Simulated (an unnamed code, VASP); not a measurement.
One calculation of KCaF3, two programs

INCAR

```
SYSTEM = KCaF3
PREC = Accurate
ENCUT = 520
EDIFF = 1E-7
ISMEAR = 0
SIGMA = 0.05
LREAL = .FALSE.
LASPH = .TRUE.
NELM = 100
ALGO = Fast
ISIF = 2
LWAVE = .FALSE.
LCHARG = .FALSE.
GGA = CA
NBANDS = 28
```

KPOINTS

```
regular mesh
0
G
  6 6 6
  0 0 0
```

The input POSCAR:

```
KCaF3
1.0
    4.4817260000      0.0000000000      0.0000000000
    0.0000000000      4.4817260000      0.0000000000
    0.0000000000      0.0000000000      4.4817260000
K Ca F
1 1 3
Direct
    0.5000000000      0.5000000000      0.5000000000
    0.0000000000      0.0000000000      0.0000000000
   -0.0064411598      0.4935588402     -0.0064411598
   -0.0064411598     -0.0064411598      0.4935588402
    0.4935588402     -0.0064411598     -0.0064411598
```

Input for the unnamed code:

```yaml
crystal:
  lattice:
    - [4.481726, 0.0, 0.0]
    - [0.0, 4.481726, 0.0]
    - [0.0, 0.0, 4.481726]
  atoms:
    - { symbol: K, position: [0.5, 0.5, 0.5] }
    - { symbol: Ca, position: [0.0, 0.0, 0.0] }
    - { symbol: F, position: [-0.0064411598, 0.4935588402, -0.0064411598] }
    - { symbol: F, position: [-0.0064411598, -0.0064411598, 0.4935588402] }
    - { symbol: F, position: [0.4935588402, -0.0064411598, -0.0064411598] }
basis:
  ecutwfc: 420
kpoints:
  mp_grid: { grid: [6, 6, 6] }
hamiltonian:
  xc: lda
scf:
  occupations: { method: gaussian, width: 0.05 }
output:
  forces: true
  stress: true
  eigenvalues: true
```

Change from the starting cell: all F atoms moved -0.050 Å, as atom 3 along Cartesian [1 1 1].

Alike in both runs: task single point; functional LDA; k mesh 6 × 6 × 6; occupations gaussian, width 0.05 eV; no spin polarisation.

|  | VASP | unnamed code |
| --- | --- | --- |
| version | VASP 6.6.1 | unnamed code |
| potentials or method | VASP PAW LDA potentials, release 64 (K_sv, Ca_sv, F) | scalar-relativistic, plane waves, PAW |
| plane-wave cutoff (eV) | 520 | 420 |
| valence electrons in the cell | 40 | 40 |

VASP gave:

| Item | Value |
| --- | --- |
| gap on the k mesh at the Fermi level (eV) | 5.82 |
| least direct gap on the mesh (eV) | 6.00 |
| pressure (GPa) | -5.1 |
| rms of the force components (eV/Å) | 0.114 |

**Question.** What did the unnamed code give for the same quantities?

**Answer.** gap on the k mesh at the Fermi level (eV): 5.81; least direct gap on the mesh (eV): 5.99; pressure (GPa): -5.3; rms of the force components (eV/Å): 0.107.

Atom by atom the forces differ by 0.008 eV/Å (rms over components).

A k mesh can miss the band edges.
